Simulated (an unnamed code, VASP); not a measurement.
## AlP: VASP beside the unnamed code

Aim: how closely do two programs agree when they are given the same cell, functional and k mesh? The cell is taken from a series of runs on this material, whose earlier steps may have relaxed, scaled, displaced or heated it; both programs get it as it stands.

Calculated with the unnamed code; plane waves, with VASP 6.6.1 beside it; LDA.

## (1) The structure

The structure is cubic, space group F-43m (No. 216). Conventional cell: a = 5.407 Å, b = 5.407 Å, c = 5.407 Å, α = 90.00°, β = 90.00°, γ = 90.00°. Nearest to Al lie 4 P at 2.34 Å. Nearest to P lie 4 Al at 2.34 Å. Farther neighbours are not listed.

## (2) VASP: zone-centre phonons, LDA

Second derivatives magnify differences that forces hide, and they need a tight electronic threshold.

Lines of VASP's logs that name or quote its potential files are left out.

The input, INCAR:

```
SYSTEM = AlP
PREC = Accurate
ENCUT = 500
EDIFF = 1E-08
NELM = 120
ISMEAR = 0
SIGMA = 0.01
LREAL = .FALSE.
ALGO = Normal
GGA = CA
NBANDS = 10
LORBIT = 11
LWAVE = .FALSE.
LCHARG = .FALSE.
ISIF = 2
IBRION = 8
LEPSILON = .TRUE.
LASPH = .TRUE.
GGA_COMPAT = .FALSE.
EFERMI = MIDGAP
KPAR = 2
```

The input, POSCAR:

```
AlP
1.0
    0.0000000000      2.7033246780      2.7033246780
    2.7033246780      0.0000000000      2.7033246780
    2.7033246780      2.7033246780      0.0000000000
Al P
1 1
Direct
    0.0000000000      0.0000000000      0.0000000000
    0.2500000000      0.2500000000      0.2500000000
```

The input, KPOINTS:

```
Automatic mesh
0
Gamma
8 8 8
0 0 0
```

The projector-augmented-wave data sets are Al and P (LDA family, release 64).

Command:

```sh
mpirun -np 2 vasp_std
```

Numbers of over 12 decimals in the logs are rounded to 6 here.

Log:

```text
[banner, memory and clock lines left out]
running    2 mpi-ranks, on    1 nodes
 distrk:  each k-point on    1 cores,    2 groups
 distr:  one band on    1 cores,    1 groups

 POSCAR found type information on POSCAR AlP
 POSCAR found :  2 types and       2 ions
 LDA part: xc-table for (Slater(with rela. corr.)+CA(PZ))
 , standard interpolation
 POSCAR, INCAR and KPOINTS ok, starting setup
 FFT: planning ... GRIDC
 FFT: planning ... GRID_SOFT
 FFT: planning ... GRID
 WAVECAR not read
 entering main loop
       N       E                     dE             d eps       ncg     rms          rms(c)
DAV:   1     0.959505288213E+01    0.95951E+01   -0.30990E+03   604   0.586E+02
DAV:   2    -0.110798710491E+02   -0.20675E+02   -0.19702E+02   794   0.909E+01
DAV:   3    -0.118498176592E+02   -0.76995E+00   -0.76898E+00   778   0.171E+01
DAV:   4    -0.118543374597E+02   -0.45198E-02   -0.45193E-02   694   0.153E+00
DAV:   5    -0.118543976639E+02   -0.60204E-04   -0.60204E-04   714   0.170E-01    0.477E+00
DAV:   6    -0.114826346592E+02    0.37176E+00   -0.72803E-01   644   0.338E+00    0.299E+00
DAV:   7    -0.114145045000E+02    0.68130E-01   -0.23951E-01   742   0.207E+00    0.148E+00
DAV:   8    -0.114095135923E+02    0.49909E-02   -0.17855E-02   616   0.667E-01    0.180E-01
DAV:   9    -0.114093566929E+02    0.15690E-03   -0.11632E-03   630   0.186E-01    0.542E-02
DAV:  10    -0.114093685302E+02   -0.11837E-04   -0.40929E-05   684   0.363E-02    0.177E-02
DAV:  11    -0.114093705866E+02   -0.20563E-05   -0.47557E-06   688   0.125E-02    0.142E-02
DAV:  12    -0.114093703303E+02    0.25631E-06   -0.16534E-06   626   0.554E-03    0.245E-03
DAV:  13    -0.114093703209E+02    0.93960E-08   -0.59870E-08   676   0.142E-03
   1 F= -.11409370E+02 E0= -.11409370E+02  d E =0.000000E+00
 Linear response reoptimize wavefunctions to high precision
DAV:   1    -0.114093703199E+02    0.10120E-08   -0.36454E-09   648   0.328E-04
DAV:   2    -0.114093703198E+02    0.35925E-10   -0.34596E-11   348   0.453E-05
 Linear response G [H, r] |phi>, progress :
  Direction:   1
       N       E                     dE             d eps       ncg     rms
RMM:   1    -0.452928924174E+02   -0.45293E+02   -0.44413E+01  1482   0.437E+01
RMM:   2    -0.325694019362E+02    0.12723E+02   -0.41773E+00   966   0.121E+01
RMM:   3    -0.325440286071E+02    0.25373E-01   -0.98592E-02   967   0.204E+00
RMM:   4    -0.325443193682E+02   -0.29076E-03   -0.83841E-04  1007   0.317E-01
RMM:   5    -0.325444304203E+02   -0.11105E-03    0.15337E-04  1002   0.545E-02
RMM:   6    -0.325444508576E+02   -0.20437E-04    0.26536E-05  1037   0.106E-02
RMM:   7    -0.325444533779E+02   -0.25203E-05    0.34980E-06  1031   0.205E-03
RMM:   8    -0.325444538156E+02   -0.43768E-06   -0.67883E-06  1051   0.455E-04
RMM:   9    -0.325444542370E+02   -0.42140E-06   -0.89407E-06   816   0.120E-04
RMM:  10    -0.325444542341E+02    0.28875E-08   -0.79886E-06   643   0.583E-05
RMM:  11    -0.325444542348E+02   -0.72679E-09    0.45778E-07   491   0.485E-05
RMM:  12    -0.325444542340E+02    0.79348E-09    0.39966E-06   425   0.486E-05
RMM:  13    -0.325444542355E+02   -0.14565E-08   -0.10171E-06   355   0.483E-05
RMM:  14    -0.325444542345E+02    0.99585E-09   -0.21028E-06   292   0.483E-05
 Linear response G [H, r] |phi>, progress :
  Direction:   2
       N       E                     dE             d eps       ncg     rms
RMM:   1    -0.436674322381E+02   -0.43667E+02   -0.60738E+01  1452   0.421E+01
RMM:   2    -0.333407988689E+02    0.10327E+02   -0.32113E+00   966   0.113E+01
RMM:   3    -0.333466172218E+02   -0.58184E-02   -0.72350E-02   966   0.185E+00
RMM:   4    -0.333474339418E+02   -0.81672E-03   -0.63653E-04  1006   0.295E-01
RMM:   5    -0.333475373366E+02   -0.10339E-03    0.15453E-04  1006   0.513E-02
RMM:   6    -0.333475570901E+02   -0.19753E-04    0.25336E-05  1035   0.100E-02
RMM:   7    -0.333475595257E+02   -0.24357E-05    0.18029E-06  1029   0.196E-03
RMM:   8    -0.333475599699E+02   -0.44416E-06   -0.12898E-05  1047   0.436E-04
RMM:   9    -0.333475600978E+02   -0.12794E-06    0.30369E-06   798   0.117E-04
RMM:  10    -0.333475600991E+02   -0.12036E-08    0.70389E-07   622   0.597E-05
RMM:  11    -0.333475600990E+02    0.34689E-10    0.38488E-07   504   0.510E-05
RMM:  12    -0.333475600991E+02   -0.12555E-09    0.79535E-07   428   0.508E-05
RMM:  13    -0.333475600994E+02   -0.22565E-09   -0.30228E-08   346   0.506E-05
 Linear response G [H, r] |phi>, progress :
  Direction:   3
       N       E                     dE             d eps       ncg     rms
RMM:   1    -0.239966521872E+02   -0.23997E+02    0.14106E+02  1389   0.415E+01
RMM:   2    -0.205750790914E+02    0.34216E+01   -0.38115E+00   941   0.110E+01
RMM:   3    -0.205297235844E+02    0.45356E-01   -0.12543E-01   945   0.201E+00
RMM:   4    -0.205285720081E+02    0.11516E-02   -0.22919E-03   992   0.322E-01
RMM:   5    -0.205285921823E+02   -0.20174E-04   -0.91149E-05   996   0.574E-02
RMM:   6    -0.205285932641E+02   -0.10818E-05   -0.40817E-06  1022   0.118E-02
RMM:   7    -0.205285933029E+02   -0.38855E-07    0.17306E-06  1028   0.232E-03
RMM:   8    -0.205285932991E+02    0.38475E-08    0.27838E-06   997   0.543E-04
RMM:   9    -0.205285933426E+02   -0.43514E-07    0.13120E-05   867   0.150E-04
RMM:  10    -0.205285933243E+02    0.18309E-07   -0.17483E-06   686   0.744E-05
[...]
RMM:   2    -0.914376464730E+00   -0.27799E-01   -0.13713E-02  3107   0.667E-01    0.145E+00
RMM:   3    -0.854753058609E+00    0.59623E-01   -0.41929E-02  3062   0.895E-01    0.742E-01
RMM:   4    -0.869764990702E+00   -0.15012E-01   -0.25483E-02  3140   0.730E-01    0.201E-01
RMM:   5    -0.883628847746E+00   -0.13864E-01   -0.10017E-03  3105   0.193E-01    0.508E-02
RMM:   6    -0.883834812110E+00   -0.20596E-03   -0.24238E-05  3229   0.317E-02    0.299E-02
RMM:   7    -0.884276170220E+00   -0.44136E-03   -0.26637E-06  3225   0.991E-03    0.164E-03
RMM:   8    -0.884306717509E+00   -0.30547E-04   -0.23181E-07  3321   0.229E-03    0.382E-04
RMM:   9    -0.884311093032E+00   -0.43755E-05   -0.45596E-08  3274   0.635E-04    0.321E-04
RMM:  10    -0.884311775709E+00   -0.68268E-06    0.13279E-08  3077   0.123E-04    0.108E-04
RMM:  11    -0.884311625118E+00    0.15059E-06   -0.89403E-08  2326   0.481E-05    0.765E-06
 change of polarisation eV/A/(eV/A) component  1 :     1.654     0.525     0.298
 dielectric tensor                  component  1 :     8.573     2.404     1.363
 Linear response to external field, progress :
  Direction:   2
       N       E                     dE             d eps       ncg     rms          rms(c)
RMM:   1    -0.886506976277E+00   -0.88651E+00   -0.37244E+00  4325   0.329E+00
RMM:   2    -0.914376150854E+00   -0.27869E-01   -0.13741E-02  3112   0.667E-01    0.145E+00
RMM:   3    -0.854752036555E+00    0.59624E-01   -0.41977E-02  3058   0.895E-01    0.742E-01
RMM:   4    -0.869765461007E+00   -0.15013E-01   -0.25515E-02  3138   0.730E-01    0.201E-01
RMM:   5    -0.883629927450E+00   -0.13864E-01   -0.10019E-03  3104   0.193E-01    0.508E-02
RMM:   6    -0.883835060413E+00   -0.20513E-03   -0.24213E-05  3227   0.317E-02    0.299E-02
RMM:   7    -0.884276223986E+00   -0.44116E-03   -0.26543E-06  3218   0.991E-03    0.164E-03
RMM:   8    -0.884306900434E+00   -0.30676E-04   -0.23389E-07  3315   0.229E-03    0.382E-04
RMM:   9    -0.884311273954E+00   -0.43735E-05   -0.61618E-08  3293   0.636E-04    0.321E-04
RMM:  10    -0.884311959767E+00   -0.68581E-06   -0.53788E-08  3072   0.123E-04    0.108E-04
RMM:  11    -0.884311808020E+00    0.15175E-06   -0.12243E-08  2299   0.480E-05    0.791E-06
 change of polarisation eV/A/(eV/A) component  2 :     0.499     1.654     0.288
 dielectric tensor                  component  2 :     2.286     8.573     1.318
 Linear response to external field, progress :
  Direction:   3
       N       E                     dE             d eps       ncg     rms          rms(c)
RMM:   1    -0.886507454249E+00   -0.88651E+00   -0.37244E+00  4326   0.329E+00
RMM:   2    -0.914376149123E+00   -0.27869E-01   -0.13740E-02  3112   0.667E-01    0.145E+00
RMM:   3    -0.854752007728E+00    0.59624E-01   -0.41976E-02  3058   0.895E-01    0.742E-01
RMM:   4    -0.869765452279E+00   -0.15013E-01   -0.25515E-02  3138   0.730E-01    0.201E-01
RMM:   5    -0.883629853899E+00   -0.13864E-01   -0.10019E-03  3103   0.193E-01    0.508E-02
RMM:   6    -0.883835083255E+00   -0.20523E-03   -0.24211E-05  3228   0.317E-02    0.299E-02
RMM:   7    -0.884276238510E+00   -0.44116E-03   -0.26502E-06  3222   0.991E-03    0.164E-03
RMM:   8    -0.884306904763E+00   -0.30666E-04   -0.22975E-07  3311   0.229E-03    0.382E-04
RMM:   9    -0.884311279005E+00   -0.43742E-05   -0.49396E-08  3293   0.636E-04    0.321E-04
RMM:  10    -0.884311963517E+00   -0.68451E-06   -0.17115E-08  3066   0.123E-04    0.108E-04
RMM:  11    -0.884311812526E+00    0.15099E-06   -0.10918E-07  2325   0.480E-05    0.794E-06
 change of polarisation eV/A/(eV/A) component  3 :     0.397     0.426     1.654
 dielectric tensor                  component  3 :     1.817     1.950     8.573
 Linear response DOF=           2
 Linear response progress:
  Degree of freedom:   1/  2
       N       E                     dE             d eps       ncg     rms          rms(c)
RMM:   1    -0.709844781180E-02   -0.70984E-02   -0.47305E-04  4468   0.573E-01
RMM:   2    -0.596502207860E-02    0.11334E-02   -0.39371E-04  2970   0.133E-01    0.697E-02
RMM:   3    -0.590551741828E-02    0.59505E-04   -0.15292E-05  3113   0.300E-02    0.409E-02
RMM:   4    -0.590580044004E-02   -0.28302E-06   -0.41951E-06  3022   0.274E-02    0.642E-03
RMM:   5    -0.589909317486E-02    0.67073E-05   -0.31570E-06  3169   0.637E-03    0.937E-04
RMM:   6    -0.589701737757E-02    0.20758E-05    0.63798E-07  3206   0.107E-03    0.398E-04
RMM:   7    -0.589549768436E-02    0.15197E-05    0.66588E-07  3208   0.383E-04    0.773E-05
RMM:   8    -0.589557154947E-02   -0.73865E-07   -0.45210E-08  3261   0.722E-05    0.289E-05
RMM:   9    -0.589555318905E-02    0.18360E-07    0.84376E-09  3309   0.220E-05    0.284E-06
RMM:  10    -0.589555249069E-02    0.69836E-09   -0.20988E-08  3355   0.453E-06    0.137E-06
 first order change of Fermi-energy  -0.93142E+00
 force on displaced ion       1 direction 1 : -10.683   0.000   0.000
 Born effective charge ion    1 direction 1 :   2.194   0.000   0.000
 Linear response progress:
  Degree of freedom:   2/  2
       N       E                     dE             d eps       ncg     rms          rms(c)
RMM:   1    -0.502082594030E-01   -0.50208E-01    0.39154E-02  4410   0.148E+00
RMM:   2    -0.490399698950E-01    0.11683E-02   -0.62360E-04  2960   0.211E-01    0.117E-01
RMM:   3    -0.493359633151E-01   -0.29599E-03   -0.10133E-04  3029   0.593E-02    0.617E-02
RMM:   4    -0.498041059056E-01   -0.46814E-03   -0.83880E-05  3052   0.452E-02    0.144E-02
RMM:   5    -0.497999417793E-01    0.41641E-05    0.82796E-07  3161   0.138E-02    0.608E-03
RMM:   6    -0.498014609205E-01   -0.15191E-05    0.35023E-07  3237   0.185E-03    0.531E-03
RMM:   7    -0.498054387717E-01   -0.39779E-05   -0.24785E-08  3184   0.110E-03    0.822E-04
RMM:   8    -0.498047217644E-01    0.71701E-06    0.18246E-08  3276   0.204E-04    0.150E-04
RMM:   9    -0.498044197841E-01    0.30198E-06   -0.47908E-08  3234   0.713E-05    0.157E-05
RMM:  10    -0.498044449921E-01   -0.25208E-07   -0.50372E-08  3379   0.131E-05    0.942E-06
RMM:  11    -0.498044663074E-01   -0.21315E-07   -0.87093E-08  3268   0.493E-06    0.152E-06
RMM:  12    -0.498044618051E-01    0.45024E-08   -0.63284E-08  2270   0.255E-06    0.443E-07
 first order change of Fermi-energy   0.93176E+00
 force on displaced ion       2 direction 1 : -10.684   0.000   0.000
 Born effective charge ion    2 direction 1 :  -2.251   0.000   0.000
 Born effective charges drift removed
 Linear response finished
```

OUTCAR, selected parts (step 2):

```text
ion  position               nearest neighbor table
   1  0.000  0.000  0.000-   2 2.34   2 2.34   2 2.34   2 2.34
   2  0.250  0.250  0.250-   1 2.34   1 2.34   1 2.34   1 2.34

  LATTYP: Found a face centered cubic cell.
 ALAT       =     5.4066493560

 Subroutine GETGRP returns: Found 24 space group operations
 (whereof 24 operations were pure point group operations)

The static configuration has the point symmetry T_d .

 Found     29 irreducible k-points:

   k-points           NKPTS =     29   k-points in BZ     NKDIM =     29   number of bands    NBANDS=     10

   dimension x,y,z NGX =    28 NGY =   28 NGZ =   28
   dimension x,y,z NGXF=    56 NGYF=   56 NGZF=   56

   ENCUT  =  500.0 eV  36.75 Ry    6.06 a.u.   6.97  6.97  6.97*2*pi/ulx,y,z

   NELECT =       8.0000    total number of electrons

 k-points in reciprocal lattice and weights: Automatic mesh
   0.00000000  0.00000000  0.00000000       0.002
   0.12500000  0.00000000  0.00000000       0.016
   0.25000000  0.00000000  0.00000000       0.016
   0.37500000  0.00000000  0.00000000       0.016
   0.50000000  0.00000000  0.00000000       0.008
   0.12500000  0.12500000  0.00000000       0.012
   0.25000000  0.12500000  0.00000000       0.047
   0.37500000  0.12500000  0.00000000       0.047
   0.50000000  0.12500000  0.00000000       0.047
[...]
-0.37500000  0.50000000  0.12500000       0.023
  -0.25000000  0.50000000  0.25000000       0.012

 average (electrostatic) potential at core
       1 -72.9497       2 -83.4677

  Total        0.3595190      0.3595190      0.3595190      0.0000000      0.0000000      0.0000000
  in kB       14.5783303     14.5783303     14.5783303      0.0000000      0.0000000      0.0000000
  external PRESSURE =      14.5783303 kB  Pullay stress =       0.0000000 kB

  energy-cutoff  :      500.00
  volume of cell :       39.51
      direct lattice vectors                 reciprocal lattice vectors
     0.000000000  2.703324678  2.703324678    -0.184957436  0.184957436  0.184957436
     2.703324678  0.000000000  2.703324678     0.184957436 -0.184957436  0.184957436
     2.703324678  2.703324678  0.000000000     0.184957436  0.184957436 -0.184957436

 POSITION                                       TOTAL-FORCE (eV/Angst)
 -----------------------------------------------------------------------------------
      0.00000      0.00000      0.00000         0.000000      0.000000      0.000000
      1.35166      1.35166      1.35166        -0.000000     -0.000000     -0.000000
 -----------------------------------------------------------------------------------
    total drift:                                0.000000      0.000000      0.000000

 MACROSCOPIC STATIC DIELECTRIC TENSOR (including local field effects in DFT)
 ------------------------------------------------------
           8.573096    -0.000000     0.000000
          -0.000000     8.573096    -0.000000
           0.000000    -0.000000     8.573096
 ------------------------------------------------------

 PIEZOELECTRIC TENSOR (including local field effects)  for field in x, y, z        (C/m^2)
          XX          YY          ZZ          XY          YZ          ZX
  --------------------------------------------------------------------------------
  x     0.00000     0.00000     0.00000     0.00000    -0.67794     0.00000
  y    -0.00000    -0.00000    -0.00000     0.00000     0.00000    -0.67794
  z     0.00000     0.00000     0.00000    -0.67794     0.00000     0.00000

 BORN EFFECTIVE CHARGES (including local field effects) (in |e|, cummulative output)
 ---------------------------------------------------------------------------------
 ion    1
    1     2.22121     0.00000     0.00000
    2    -0.00000     2.22121     0.00000
    3    -0.00000    -0.00000     2.22121
 ion    2
    1    -2.22121     0.00000    -0.00000
    2     0.00000    -2.22121     0.00000
    3     0.00000     0.00000    -2.22121

 Eigenvectors and eigenvalues of the dynamical matrix
 ----------------------------------------------------

   1 f  =   13.456062 THz    84.546930 2PiTHz  448.845909 cm-1    55.649775 meV
             X         Y         Z           dx          dy          dz
      0.000000  0.000000  0.000000     0.731047    0.000000    0.000000
      1.351662  1.351662  1.351662    -0.682327    0.000000    0.000000

   2 f  =   13.456062 THz    84.546930 2PiTHz  448.845909 cm-1    55.649775 meV
             X         Y         Z           dx          dy          dz
      0.000000  0.000000  0.000000     0.000000   -0.280377   -0.675144
      1.351662  1.351662  1.351662    -0.000000    0.261691    0.630149

   3 f  =   13.456062 THz    84.546930 2PiTHz  448.845909 cm-1    55.649775 meV
             X         Y         Z           dx          dy          dz
      0.000000  0.000000  0.000000     0.000000   -0.675144    0.280377
      1.351662  1.351662  1.351662    -0.000000    0.630149   -0.261691

   4 f/i=    0.000253 THz     0.001588 2PiTHz    0.008430 cm-1     0.001045 meV
             X         Y         Z           dx          dy          dz
      0.000000  0.000000  0.000000    -0.640619    0.183793   -0.146276
      1.351662  1.351662  1.351662    -0.686362    0.196917   -0.156721

   5 f/i=    0.000253 THz     0.001588 2PiTHz    0.008430 cm-1     0.001045 meV
             X         Y         Z           dx          dy          dz
      0.000000  0.000000  0.000000    -0.151890    0.000000    0.665206
      1.351662  1.351662  1.351662    -0.162736    0.000000    0.712704

   6 f/i=    0.000253 THz     0.001588 2PiTHz    0.008430 cm-1     0.001045 meV
             X         Y         Z           dx          dy          dz
      0.000000  0.000000  0.000000    -0.179182   -0.657107   -0.040914
      1.351662  1.351662  1.351662    -0.191976   -0.704027   -0.043835

 MACROSCOPIC STATIC DIELECTRIC TENSOR IONIC CONTRIBUTION
 ------------------------------------------------------
           2.115051    -0.000000    -0.000000
          -0.000000     2.115051    -0.000000
          -0.000000    -0.000000     2.115051
 ------------------------------------------------------

 ELASTIC MODULI CONTR FROM IONIC RELAXATION (kBar)
 Direction    XX          YY          ZZ          XY          YZ          ZX
 --------------------------------------------------------------------------------
 XX          -0.0000      0.0000      0.0000     -0.0000      0.0000      0.0000
 YY           0.0000     -0.0000      0.0000     -0.0000     -0.0000     -0.0000
 ZZ           0.0000      0.0000     -0.0000      0.0000     -0.0000      0.0000
 XY          -0.0000     -0.0000      0.0000   -313.3901      0.0000      0.0000
 YZ           0.0000     -0.0000     -0.0000      0.0000   -313.3901      0.0000
 ZX           0.0000     -0.0000      0.0000      0.0000      0.0000   -313.3901
 --------------------------------------------------------------------------------

 PIEZOELECTRIC TENSOR IONIC CONTR  for field in x, y, z        (C/m^2)
          XX          YY          ZZ          XY          YZ          ZX
  --------------------------------------------------------------------------------
  x    -0.00000     0.00000     0.00000     0.00000     0.76608     0.00000
  y    -0.00000     0.00000    -0.00000     0.00000    -0.00000     0.76608
  z     0.00000     0.00000    -0.00000     0.76608    -0.00000    -0.00000
```

(Part 1 of 2 ends here.)

[Lines on the potential files, build, host, timing and source positions are cut from VASP's logs without a mark.]

[Logs are printed without paths, hosts, clocks, repeated set-up lines and the standing remarks that a program may print on its own settings, such as how far it seeks lower states.]

[Hosts, paths, dates, database ids (printed as entryN), source tags and the programs' standing remarks are cut or masked in the printed files.]

[VASP runs that did not converge can be left out without a line of their own.]
